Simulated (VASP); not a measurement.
# TiGa3 (I4/mmm) in VASP: single point with PBEsol

Aim: the single point of TiGa3 with PBEsol.

Program: VASP 6.6.1. These are calculated values, not measurements. Logs are shortened: lines on timing, memory, paths and dates and some standing lists are left out, and cuts for length are marked.

## Step 1: The cell of the first run

The structure is tetragonal, space group I4/mmm (No. 139). Conventional cell: a = 3.746 Å, b = 3.746 Å, c = 8.676 Å, α = 90.00°, β = 90.00°, γ = 90.00°. Ti (site symmetry 4/mmm) has 12 Ga at 2.65 to 2.87 Å within 3.5 Å. Within 3.5 Å of Ga (site symmetry 4/mmm) lie 4 Ti at 2.65 Å and 8 Ga at 2.87 Å. Ga (site symmetry -4m2) has 8 Ga at 2.65 to 2.87 Å and 4 Ti at 2.87 Å within 3.5 Å.

## Step 2: Single point, PBEsol

INCAR reads:

```
  PREC = Accurate
  ENCUT = 520
  EDIFF = 1E-7
  ISMEAR = 0
  SIGMA = 0.1
  LREAL = F
  LASPH = T
  NELM = 100
  ALGO = Fast
  ISIF = 2
  LWAVE = F
  LCHARG = F
  GGA = PS
  NBANDS = 34
```

KPOINTS reads:

```
Automatic mesh
0
Gamma
  16 16 16
```

POSCAR reads:

```
TiGa3
1.0
   -1.8727788640      1.8727788640      4.3382061888
    1.8727788640     -1.8727788640      4.3382061888
    1.8727788640      1.8727788640     -4.3382061888
Ti Ga
1 3
Direct
    0.0000000000      0.0000000000      0.0000000000
    0.5000000000      0.5000000000      0.0000000000
    0.7500000000      0.2500000000      0.5000000000
    0.2500000000      0.7500000000      0.5000000000
```

Potentials or basis: VASP PAW PBE potentials, release 64 (Ti_sv, Ga_d).

Command:

```console
> cat potpaw_PBE.64/Ti_sv/POTCAR potpaw_PBE.64/Ga_d/POTCAR > POTCAR
> mpirun -np 1 vasp_std > vasp.out
```

OUTCAR:

```text
PREC = Accurate
   ENCUT = 520
   EDIFF = 1E-7
   ISMEAR = 0
   LREAL = F
   LASPH = T
   NELM = 100
   ISIF = 2
   GGA = PS

 ion  position               nearest neighbor table
   1  0.000  0.000  0.000-   2 2.65   2 2.65   2 2.65   2 2.65   4 2.87   3 2.87   4 2.87   3 2.87
                             3 2.87   3 2.87   4 2.87   4 2.87
   2  0.500  0.500  0.000-   1 2.65   1 2.65   1 2.65   1 2.65   4 2.87   3 2.87   4 2.87   3 2.87
                             4 2.87   4 2.87   3 2.87   3 2.87
   3  0.750  0.250  0.500-   4 2.65   4 2.65   4 2.65   4 2.65   2 2.87   1 2.87   2 2.87   1 2.87
                             2 2.87   2 2.87   1 2.87   1 2.87
   4  0.250  0.750  0.500-   3 2.65   3 2.65   3 2.65   3 2.65   2 2.87   1 2.87   2 2.87   1 2.87
                             1 2.87   1 2.87   2 2.87   2 2.87

  LATTYP: Found a body centered tetragonal cell.
 ALAT       =     3.7455577280
 C/A-ratio  =     2.3164540524

  Lattice vectors:

 A1 = (  -1.8727788640,   1.8727788640,   4.3382061888)
 A2 = (   1.8727788640,  -1.8727788640,   4.3382061888)
 A3 = (   1.8727788640,   1.8727788640,  -4.3382061888)

Analysis of symmetry for initial positions (statically):
=====================================================================
 Subroutine PRICEL returns:
 Original cell was already a primitive cell.

 Routine SETGRP: Setting up the symmetry group for a
 body centered tetragonal supercell.

 Subroutine GETGRP returns: Found 16 space group operations
 (whereof 16 operations were pure point group operations)
 out of a pool of 16 trial point group operations.

The static configuration has the point symmetry D_4h.

Analysis of symmetry for dynamics (positions and initial velocities):
=====================================================================
 Subroutine PRICEL returns:
 Original cell was already a primitive cell.

 Routine SETGRP: Setting up the symmetry group for a
 body centered tetragonal supercell.

 Subroutine GETGRP returns: Found 16 space group operations
 (whereof 16 operations were pure point group operations)
 out of a pool of 16 trial point group operations.

The dynamic configuration has the point symmetry D_4h.

 Subroutine INISYM returns: Found 16 space group operations
 (whereof 16 operations are pure point group operations),
 and found     1 'primitive' translations

----------------------------------------------------------------------------------------

                                     Primitive cell

[... 95 lines left out ...]
   LREAL  =      F    real-space projection
   EDIFFG = 0.1E-05   stopping-criterion for IOM
   NSW    =      0    number of steps for IOM
   IBRION =     -1    ionic relax: 0-MD 1-quasi-New 2-CG
   NFREE  =      0    steps in history (QN), initial steepest desc. (CG)
   ISIF   =      2    stress and relaxation
   ISYM   =      2    0-nonsym 1-usesym 2-fastsym
   POTIM  = 0.5000    time-step for ionic-motion
   TEBEG  =    0.0;   TEEND  =   0.0 temperature during run
   PSTRESS=    0.0 pullay stress
   NELECT =      51.0000    total number of electrons
   NUPDOWN=      -1.0000    fix difference up-down
   EMIN   =  10.00;   EMAX   =-10.00  energy-range for DOS
   EFERMI =   0.00;   METHOD = LEGACY
   ISMEAR =     0;   SIGMA  =   0.10  broadening in eV -4-tet -1-fermi 0-gaus
   EFERMI_NEDOS =   21; number of points for ismear=-14 and -15
   IALGO  =     68    algorithm
   IMIX   =      4    mixing-type and parameters
     AMIX     =   0.40;   BMIX     =  1.00
     AMIX_MAG =   1.60;   BMIX_MAG =  1.00
  volume/ion in A,a.u.               =      15.22       102.68
  Fermi-wavevector in a.u.,A,eV,Ry     =   1.543419  2.916639 32.411011  2.382142
  Thomas-Fermi vector in A             =   2.649084
   LORBIT       =      0    0 simple, 1 ext, 2 COOP (PROOUT), +10 PAW based schemes
   GGA     = PS    functional components
   LHFCALC =     F    Hartree Fock is set to
   AEXX    =    0.0000 exact exchange contribution
   IVDW    =     0    specifies the selected vdW correction
   LEPSILON=     F    determine dielectric tensor
   LRPA    =     F    only Hartree local field effects (RPA)
 non-spin polarized calculation
 RMM-DIIS sequential band-by-band and
 Gauss-broadening in eV      SIGMA  =   0.10
  energy-cutoff  :      520.00
  volume of cell :       60.86
 maximum number of plane-waves:      1657
 NGX is ok and might be reduce to    40
   NGX = 19   NGY = 19   NGZ = 19

 number of electron      51.0000007 magnetization

 Free energy of the ion-electron system (eV)
  ---------------------------------------------------
  ext. energy  EPLUGINS =         0.00000000
  ---------------------------------------------------
  free energy    TOTEN  =       -20.13265254 eV

  energy without entropy =      -20.12544448  energy(sigma->0) =      -20.12904851

 E-fermi :   7.8532     XC(G=0): -12.2861

 val. band max:        7.8519817726   @ k =  -0.3125  -0.3750   0.1875
 cond. band min:       7.8626748952   @ k =  -0.3125  -0.4375   0.2500
 fundamental gap:      0.0106931226
 Fermi energy:         7.8531695138

 k-point     1 :       0.0000    0.0000    0.0000
  band No.  band energies     occupation
      1     -48.6140      2.00000
      2     -25.0331      2.00000
      3     -25.0331      2.00000
      4     -24.9564      2.00000
      5      -7.1996      2.00000
      6      -7.0669      2.00000
[... 877 lines left out ...]
     33      12.7287      0.00000
     34      14.9909      0.00000

 [... further k-points ...]

------------------------ aborting loop because EDIFF is reached ----------------------------------------

  FORCE on cell =-STRESS in cart. coord.  units (eV):
  Direction    XX          YY          ZZ          XY          YZ          ZX
  --------------------------------------------------------------------------------------
  -------------------------------------------------------------------------------------
  Total        0.0656073      0.0656073      0.0520445      0.0000000     -0.0000000      0.0000000
  in kB        1.7271088      1.7271088      1.3700672      0.0000000     -0.0000000      0.0000000
  external PRESSURE =       1.6080950 kB  Pullay stress =       0.0000000 kB

 VOLUME and BASIS-vectors are now :
 -----------------------------------------------------------------------------
  energy-cutoff  :      520.00
  volume of cell :       60.86
      direct lattice vectors                 reciprocal lattice vectors
    -1.872778864  1.872778864  4.338206189     0.000000000  0.266982936  0.115255011
     1.872778864 -1.872778864  4.338206189     0.266982936  0.000000000  0.115255011
     1.872778864  1.872778864 -4.338206189     0.266982936  0.266982936  0.000000000

 POSITION                                       TOTAL-FORCE (eV/Angst)
 -----------------------------------------------------------------------------------
      0.00000      0.00000      0.00000        -0.000000      0.000000     -0.000000
      0.00000      0.00000      4.33821        -0.000000      0.000000     -0.000000
     -0.00000      1.87278      2.16910        -0.000000     -0.000000     -0.000000
      1.87278     -0.00000      2.16910         0.000000      0.000000      0.000000
 -----------------------------------------------------------------------------------
    total drift:                               -0.000000     -0.000000      0.000000

  FREE ENERGIE OF THE ION-ELECTRON SYSTEM (eV)
  ---------------------------------------------------
  free  energy   TOTEN  =       -20.1326525444 eV

  energy  without entropy=      -20.1254444831  energy(sigma->0) =      -20.12904851
```

OSZICAR:

```text
N       E                     dE             d eps       ncg     rms          rms(c)
DAV:   1     0.411477815436E+03    0.41148E+03   -0.23931E+04 25202   0.278E+03
DAV:   2     0.319255698921E+02   -0.37955E+03   -0.36834E+03 24156   0.560E+02
DAV:   3    -0.192877174507E+02   -0.51213E+02   -0.50316E+02 28578   0.167E+02
[... 22 lines left out ...]
RMM:  26    -0.201326519883E+02   -0.29385E-06   -0.36488E-06 24965   0.379E-03    0.794E-04
RMM:  27    -0.201326521964E+02   -0.20812E-06   -0.24143E-06 24855   0.314E-03    0.462E-04
RMM:  28    -0.201326523559E+02   -0.15948E-06   -0.16708E-06 22133   0.260E-03    0.964E-05
RMM:  29    -0.201326524717E+02   -0.11586E-06   -0.11890E-06 20911   0.231E-03    0.393E-04
RMM:  30    -0.201326525444E+02   -0.72618E-07   -0.85886E-07 19439   0.200E-03
   1 F= -.20132653E+02 E0= -.20129049E+02  d E =-.720806E-02
```

stdout:

```text
POSCAR found type information on POSCAR TiGa
[... 80 lines left out ...]
WARNING in EDDRMM: call to ZHEGV failed, returncode =   6  3      9
 num prob  num prob  num prob  num prob  num prob  num prob  num prob  num prob  num prob  num prob  num prob  num prob  num prob  num prob  num prob  num prob  num prob  num prob  num prob  num prob  num prob  num prob  num prob  num prob  num prob  num prob  num prob  num prob  num prob  num prob  num prob  num prob  num prob  num prob  num prob  num prob  num prob  num prob  num prob  num prob  num prob  num prob  num prob  num prob  num prob  num prob  num prob  num prob  num prob  num prob  num prob  num prob  num prob  num prob  num prob  num prob  num prob  num prob  num prob  num prob  num prob  num prob  num prob  num prob  num prob  num prob  num prob  num prob  num prob  num prob  num prob  num prob  num prob  num prob  num prob  num prob  num prob  num prob  num prob  num prob  num prob  num prob  num pr
```

Run time: 26 min. Hardware: 1 thread of AMD EPYC 9R45 (Zen 5), shared host; peak memory 0.68 GiB.

What came out:

| Property | Result |
| --- | --- |
| Free energy | -20.1327 eV |
| Pressure | 0.2 GPa |
| Band gap on the k mesh | zero (an odd number of electrons rules out a gap without spin polarisation) |

Caveat: the PAW data sets were made with another functional, which shifts forces and pressure a little.
